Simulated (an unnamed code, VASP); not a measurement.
# In3Sn5Te8 (Sn0.6In0.4Te, rock salt) in two plane-wave programs, part 2 of 2

One calculation is typed for both programs; each brings its own data sets. How far apart do they land? The cell is invented: As first built, before any earlier steps moved the atoms or strained the cell (in the runner's words): 1x2x2 conventional cells of the SnTe type (32 atoms: 6 In, 10 Sn, 16 Te); Sn/In share their sites, the best of 600 random draws by like-pair counts in two shells; start lattice by linear mixing of the end members' cells; atoms moved at random by 0.02 A. It may not be a known or stable phase. Of the first pair: The structure shown is the start of the unnamed-code relaxation below; VASP solves that cell, so the two are compared at the walk's first step.

VASP 6.6.1 and the unnamed code.

So far: The structure; the unnamed code: relaxation, PBEsol.

### 3. VASP: single point, PBEsol, start cell, pair 1

Level of this step: PBEsol; plane waves and PAW (In_d, Sn_d, Te); invented cell (VASP).

The same cell, functional, mesh and smearing now go to VASP, with its own data sets.

Lines of VASP's logs that name or quote its potential files are left out.

File INCAR:

```
SYSTEM = In3Sn5Te8
PREC = Accurate
ENCUT = 400
EDIFF = 1E-06
NELM = 120
ISMEAR = 1
SIGMA = 0.15
LREAL = Auto
ALGO = Normal
GGA = PS
NBANDS = 184
LORBIT = 11
LWAVE = .FALSE.
LCHARG = .FALSE.
ISIF = 2
ISYM = 0
LASPH = .TRUE.
GGA_COMPAT = .FALSE.
KPAR = 4
```

File POSCAR:

```
In3Sn5Te8
1.0
    6.2450200000      0.0000000000      0.0000000000
    0.0000000000     12.4900400000      0.0000000000
    0.0000000000      0.0000000000     12.4900400000
In Sn Te
6 10 16
Direct
    0.4914635982      0.0009687719      0.2495988804
    0.4951945710      0.2511120861      0.9999167337
    0.0094475278      0.7464427656      0.2487101723
    0.0001601276      0.4993899139      0.5010392281
    0.5028486698      0.5007670112      0.7501096874
    0.4977726252      0.7502938341      0.5014315407
    0.0003843062      0.9966421244      0.0026981499
    0.9984275471      0.2514083222      0.2492065678
    0.0034747687      0.9994763828      0.5024003126
    0.0041953428      0.2489663764      0.7453298788
    0.5011192919      0.9984195407      0.7515828612
    0.5012153684      0.2494067273      0.4984931994
    0.9972906412      0.5023602807      0.0015532376
    0.4993258628      0.5005268198      0.2514803796
    0.4994219394      0.7471072951      0.0026661244
    0.9989719809      0.7490288262      0.7500536427
    0.4969559745      0.9982674195      0.0003682935
    0.4977566125      0.2507037608      0.2506637289
    0.0063730781      0.9995884721      0.2501593270
    0.9982994450      0.2519287368      0.0008086443
    0.5012794194      0.0030584370      0.5004867879
    0.5009271387      0.2479335535      0.7472273908
    0.9984115343      0.0001921531      0.7482762265
    0.9970024115      0.2512401882      0.4991176970
    0.4981889570      0.4994859904      0.9982834322
    0.5028326571      0.7523274545      0.2516965518
    0.0049959808      0.4968839171      0.2514883859
    0.9996445168      0.7522473907      0.9990120128
    0.5027045550      0.5029127209      0.5010392281
    0.5005428325      0.7498134514      0.7509183317
    0.9995644530      0.4982209825      0.7510864657
    0.0055244018      0.7507261786      0.5018318596
```

File KPOINTS:

```
Points of the shifted mesh
16
Reciprocal
 0.1250000000  0.2500000000  0.2500000000 1
 0.1250000000  0.2500000000  0.7500000000 1
 0.1250000000  0.7500000000  0.2500000000 1
 0.1250000000  0.7500000000  0.7500000000 1
 0.3750000000  0.2500000000  0.2500000000 1
 0.3750000000  0.2500000000  0.7500000000 1
 0.3750000000  0.7500000000  0.2500000000 1
 0.3750000000  0.7500000000  0.7500000000 1
 0.6250000000  0.2500000000  0.2500000000 1
 0.6250000000  0.2500000000  0.7500000000 1
 0.6250000000  0.7500000000  0.2500000000 1
 0.6250000000  0.7500000000  0.7500000000 1
 0.8750000000  0.2500000000  0.2500000000 1
 0.8750000000  0.2500000000  0.7500000000 1
 0.8750000000  0.7500000000  0.2500000000 1
 0.8750000000  0.7500000000  0.7500000000 1
```

Potentials, in the order of the species: In_d, Sn_d and Te (PBE family, release 64).

The run is started by

```bash
$ mpirun -np 4 vasp_std
```

Numbers of over 12 decimals in the logs are rounded to 6 here.

Log:

```text
[banner, memory and clock lines left out]
running    4 mpi-ranks, on    1 nodes
[...]
|                                                                             |
|               ----> ADVICE to this user running VASP <----                  |
|                                                                             |
|     You enforced a specific xc type in the INCAR file but a different       |
|     [... a line on the potential file left out ...]
|     I HOPE YOU KNOW WHAT YOU ARE DOING!                                     |
|                                                                             |

 LDA part: xc-table for (Slater+PW92), standard interpolation
 POSCAR, INCAR and KPOINTS ok, starting setup
[...]
entering main loop
       N       E                     dE             d eps       ncg     rms          rms(c)
DAV:   1     0.346396827711E+04    0.34640E+04   -0.11128E+05  5888   0.168E+03
DAV:   2     0.556345420953E+03   -0.29076E+04   -0.28558E+04  5888   0.493E+02
DAV:   3    -0.583383818851E+02   -0.61468E+03   -0.58541E+03  6640   0.217E+02
DAV:   4    -0.122822993180E+03   -0.64485E+02   -0.62410E+02  6936   0.663E+01
[...]
DAV:  12    -0.125812784637E+03   -0.45981E-05   -0.14538E-04  8656   0.377E-02    0.619E-02
DAV:  13    -0.125812784713E+03   -0.75590E-07   -0.19263E-05  6784   0.177E-02    0.175E-02
DAV:  14    -0.125812783931E+03    0.78196E-06   -0.77075E-06  5744   0.139E-02
   1 F= -.12581278E+03 E0= -.12579944E+03  d E =-.400201E-01
```

Hardware: 4 MPI ranks of Intel Xeon 6975P-C (Granite Rapids), shared host.

Parts of OUTCAR (step 3):

```text
  Total       -2.6766436     -0.7196362     -0.6971842      0.1663636     -0.0650501     -0.0065614
  in kB       -4.4018946     -1.1834832     -1.1465596      0.2735945     -0.1069787     -0.0107907
  external PRESSURE =      -2.2439791 kB  Pullay stress =       0.0000000 kB

 POSITION                                       TOTAL-FORCE (eV/Angst)
 -----------------------------------------------------------------------------------
      3.06920      0.01210      3.11750         0.178777     -0.059933      0.032793
      3.09250      3.13640     12.48900         0.043642     -0.101066     -0.054942
      0.05900      9.32310      3.10640        -0.091197      0.131691      0.166710
      0.00100      6.23740      6.25800         0.026231      0.143816      0.070544
      3.14030      6.25460      9.36890        -0.035725     -0.072743     -0.083418
      3.10860      9.37120      6.26290         0.088037     -0.013938     -0.053429
      0.00240     12.44810      0.03370        -0.034518      0.236835      0.069939
      6.23520      3.14010      3.11260         0.005645     -0.219329     -0.104543
      0.02170     12.48350      6.27500        -0.030841     -0.137898     -0.202929
      0.02620      3.10960      9.30920        -0.031970      0.119704      0.191009
      3.12950     12.47030      9.38730        -0.025999      0.068337     -0.007948
      3.13010      3.11510      6.22620        -0.035554      0.156554      0.060153
      6.22810      6.27450      0.01940         0.017628     -0.175762     -0.105975
      3.11830      6.25160      3.14100         0.049758      0.100928      0.061799
[...]
-----------------------------------------------------------------------------------
    total drift:                               -0.009561      0.020459      0.013771

  FREE ENERGIE OF THE ION-ELECTRON SYSTEM (eV)
  ---------------------------------------------------
  free  energy   TOTEN  =      -125.8127839309 eV

  energy  without entropy=     -125.7727638328  energy(sigma->0) =     -125.79944390

[... 3 further parts left out ...]
[key lines of the parts left out:]
E-fermi :   6.5755
```

The run ends at a pressure of -0.22 GPa, with forces up to 0.25 eV/Å.

### 4. Side by side

Known differences besides the potentials themselves: the data sets hold 474 valence electrons in the unnamed code (on its default PAW (the set named soft_2) files) and 314 in VASP; the cutoff is 420 eV in the unnamed code and 400 eV in VASP (PREC = Accurate, projectors in real space); the unnamed code makes its cores anew for this functional, VASP keeps those of its PBE data sets. Total energies have different zeros and are not compared.

Forces on 10 of the 32 atoms, those with the largest forces and the largest differences (eV/Å; atoms numbered as in POSCAR):

| atom | unnamed code x, y, z | VASP x, y, z |
| --- | --- | --- |
| In3 | -0.090, 0.133, 0.166 | -0.091, 0.132, 0.167 |
| Sn7 | -0.034, 0.234, 0.071 | -0.035, 0.237, 0.070 |
| Sn8 | 0.006, -0.217, -0.104 | 0.006, -0.219, -0.105 |
| Sn9 | -0.030, -0.137, -0.199 | -0.031, -0.138, -0.203 |
| Sn10 | -0.032, 0.119, 0.188 | -0.032, 0.120, 0.191 |
| Te18 | 0.031, -0.080, -0.157 | 0.016, -0.073, -0.148 |
| Te19 | -0.230, -0.054, 0.027 | -0.223, -0.055, 0.029 |
| Te25 | 0.002, -0.081, 0.013 | -0.004, -0.083, 0.001 |
| Te27 | -0.073, 0.215, 0.043 | -0.072, 0.210, 0.042 |
| Te30 | -0.015, -0.033, 0.023 | -0.009, -0.040, 0.048 |

The forces differ by 4.8 meV/Å r.m.s., which is 5.0 % of the r.m.s. force of 0.095 eV/Å (both taken over all components).

### 5. The unnamed code: relaxation, PBEsol

This run makes the geometry at which the two programs are then compared. The cell compared in this pair holds 967.97 Å³, against 974.23 Å³ for the pair before.

The structure compared here is the end of the unnamed-code relaxation.

This is the run of step 2 again, met here at its other cell.

### 6. VASP: single point, PBEsol, relaxed cell, pair 2

The same cell, functional, mesh and smearing now go to VASP, with its own data sets.

INCAR, as its differences from that of step 3:

```diff
@@ -2,3 +2,3 @@
 PREC = Accurate
-ENCUT = 400
+ENCUT = 500
 EDIFF = 1E-06
```

File POSCAR:

```
In3Sn5Te8
1.0
    6.2205960000      0.0001060000     -0.0005400000
    0.0002110000     12.4733320000      0.0095590000
   -0.0010810000      0.0095590000     12.4751410000
In Sn Te
6 10 16
Direct
    0.4989600000      0.9992200000      0.2506700000
    0.5005900000      0.2500700000      0.0003400000
    0.0003700000      0.7503900000      0.2504800000
    0.0000900000      0.4999600000      0.5010000000
    0.5007200000      0.5006600000      0.7495800000
    0.5003400000      0.7493400000      0.4996200000
    0.0004700000      0.9998100000      0.0024200000
    0.0002700000      0.2489300000      0.2496200000
    0.0003400000      0.9957100000      0.4985800000
    0.0009500000      0.2517900000      0.7501800000
    0.5006500000      0.0006000000      0.7507700000
    0.5006500000      0.2517500000      0.5005400000
    0.0006400000      0.4993000000      0.9994700000
    0.4999100000      0.5023200000      0.2524100000
    0.5003500000      0.7501000000      0.0022100000
    0.0006300000      0.7480200000      0.7461700000
    0.5003600000      0.0016200000      0.0009000000
    0.5004600000      0.2484400000      0.2487600000
    0.9991700000      0.9988200000      0.2507800000
    0.0003400000      0.2501600000      0.0005200000
    0.5004500000      0.0002600000      0.5001900000
    0.5006100000      0.2507800000      0.7519100000
    0.0006200000      0.0000100000      0.7503900000
    0.0003000000      0.2498200000      0.5002000000
    0.5005700000      0.4984000000      0.9988400000
    0.5006100000      0.7520900000      0.2507800000
    0.0004000000      0.5009100000      0.2515100000
    0.0003500000      0.7498800000      0.0000200000
    0.4998600000      0.5005600000      0.5023900000
    0.5007700000      0.7500600000      0.7503900000
    0.0006100000      0.5003500000      0.7490000000
    0.0003100000      0.7477200000      0.4980900000
```

KPOINTS is that of step 3.

The run is started by

```bash
$ mpirun -np 4 vasp_std
```

Log:

```text
[banner, memory and clock lines left out]
running    4 mpi-ranks, on    1 nodes
[...]
[... a notice as in an earlier step ...]

 LDA part: xc-table for (Slater+PW92), standard interpolation
 POSCAR, INCAR and KPOINTS ok, starting setup
[...]
entering main loop
       N       E                     dE             d eps       ncg     rms          rms(c)
DAV:   1     0.386744216970E+04    0.38674E+04   -0.12475E+05  5888   0.194E+03
DAV:   2     0.674610885855E+03   -0.31928E+04   -0.31375E+04  5888   0.570E+02
DAV:   3    -0.409356872782E+02   -0.71555E+03   -0.68169E+03  6616   0.239E+02
DAV:   4    -0.122075526695E+03   -0.81140E+02   -0.78422E+02  7040   0.741E+01
[...]
DAV:  12    -0.125938654050E+03   -0.23635E-05   -0.13268E-04  7792   0.300E-02    0.409E-02
DAV:  13    -0.125938652612E+03    0.14378E-05   -0.10317E-05  6304   0.135E-02    0.142E-02
DAV:  14    -0.125938652480E+03    0.13197E-06   -0.29719E-06  4856   0.759E-03
   1 F= -.12593865E+03 E0= -.12592574E+03  d E =-.387428E-01
```

Hardware: 4 MPI ranks of Intel Xeon 6975P-C (Granite Rapids), shared host.

OUTCAR, selected parts (step 6):

```text
  Total        0.0075766      0.1757663      0.1335441     -0.0198946     -0.1086228      0.0220561
  in kB        0.0125408      0.2909286      0.2210424     -0.0329295     -0.1797926      0.0365073
  external PRESSURE =       0.1748373 kB  Pullay stress =       0.0000000 kB

 POSITION                                       TOTAL-FORCE (eV/Angst)
 -----------------------------------------------------------------------------------
      3.10377     12.46605      3.13643         0.004438      0.013119     -0.003589
      3.11402      3.11926      0.00636        -0.004407     -0.003610     -0.005356
      0.00219      9.36226      3.13195         0.002838     -0.005132     -0.009098
      0.00012      6.24096      6.25482        -0.002269      0.002787     -0.022179
      3.11407      6.25212      9.35563        -0.003448     -0.010171      0.004946
      3.11203      9.35160      6.23972        -0.001328      0.010386      0.010761
      0.00313     12.47099      0.03975        -0.001183      0.006981     -0.002742
      0.00146      3.10737      3.11642         0.003994      0.000183      0.005636
      0.00179     12.42459      6.22937         0.000391     -0.005349     -0.007353
      0.00515      3.14783      9.36101        -0.003812     -0.000967      0.008362
      3.11353      0.01471      9.36570        -0.000258     -0.001675     -0.001696
      3.11385      3.14500      6.24644        -0.005034      0.004757      0.001634
      0.00301      6.23749     12.47330        -0.002439      0.007435     -0.003572
      3.10957      6.26807      3.15338         0.004218     -0.009695      0.003820
[...]
-----------------------------------------------------------------------------------
    total drift:                                0.000580     -0.003088     -0.028418

  FREE ENERGIE OF THE ION-ELECTRON SYSTEM (eV)
  ---------------------------------------------------
  free  energy   TOTEN  =      -125.9386524799 eV

  energy  without entropy=     -125.8999096712  energy(sigma->0) =     -125.92573821

[... 1 part as in an earlier step ...]

[... 2 further parts left out ...]
[key lines of the parts left out:]
E-fermi :   6.6628
```

The run ends at a pressure of 0.02 GPa, with forces up to 0.022 eV/Å.

### 7. Side by side

What differs besides the data sets and the points named for the pairs above, as far as they apply: the data sets hold 474 valence electrons in the unnamed code (on its default PAW (the set named soft_2) files) and 314 in VASP; the cutoff is 420 eV in the unnamed code and 500 eV in VASP (PREC = Accurate, projectors in real space); the unnamed code's pressure holds a Pulay correction, VASP's none. Total energies have different zeros and are not compared.

Compared:

| quantity | unnamed code | VASP | difference |
| --- | --- | --- | --- |
| pressure (GPa) | 0.00 | 0.02 | -0.01 |

The largest component of a force difference here is 18 meV/Å.

### 8. Outcome

| Quantity | Value |
| --- | --- |
| r.m.s. force difference (single point, PBEsol, start cell, pair 1) | 4.8 meV/Å |
| difference in pressure (single point, PBEsol, relaxed cell, pair 2) | -0.014 GPa |

The r.m.s. force difference is 4.8 meV/Å (single point, PBEsol, start cell, pair 1), within the 12 meV/Å picked in this series as the mark of a large difference. The data sets hold unlike numbers of valence electrons (474 in the unnamed code and 314 in VASP), so part of the differences may come from the potentials. 1 further pair of this series is not shown here. How closely two codes agree says nothing of how well the functional describes the real material.

[Lines on the potential files, build, host, timing and source positions are cut from VASP's logs without a mark.]

[Logs are printed without paths, hosts, clocks, repeated set-up lines and the standing remarks that a program may print on its own settings, such as how far it seeks lower states.]

[Hosts, paths, dates, database ids (printed as entryN), source tags and the programs' standing remarks are cut or masked in the printed files.]

[VASP runs that did not converge can be left out without a line of their own.]
